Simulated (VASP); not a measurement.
## AsP: equation of state with PBE

AsP:

```
CELL_PARAMETERS angstrom
1.84263 1.06384 3.32627
-1.84263 1.06384 3.32627
0.00000 -2.12769 3.32627
ATOMIC_POSITIONS crystal
As 0.77252 0.77252 0.77252
P 0.22748 0.22748 0.22748
```

The cell comes from a database or a generator and needn't be the stable form of this composition.

```
Program                : VASP 6.6.1
Task                   : equation of state
Functional             : PBE
Potentials or basis    : VASP PAW PBE potentials, release 64 (As, P)
Cutoff                 : 520 eV
k mesh                 : 9 × 9 × 9
Occupations            : fermi-dirac, width 0.05 eV
Spin                   : no spin polarisation
Further INCAR settings : ALGO = Normal; EDIFF = 1e-07; NBANDS = 12
```

- Equilibrium volume: 19.50 Å³/atom
- Bulk modulus at fixed shape and positions: 79 GPa
- Pressure derivative of the bulk modulus: 4.1

Energy against volume, from the lowest point:
```tsv
volume (Å³/atom)	energy (meV/atom)
18.388	17.06
18.779	6.86
19.170	1.33
19.561	0.00
19.952	2.46
20.344	8.34
20.735	17.33
```

All runs of the series together: 3 min on 1 thread of Intel(R) Xeon(R) Platinum 8559C (Emerald Rapids) (shared host).

Caveat: the cell was scaled at fixed shape and fractional positions, which overstates the stiffness of a crystal with free parameters, most of all of layers and chains.
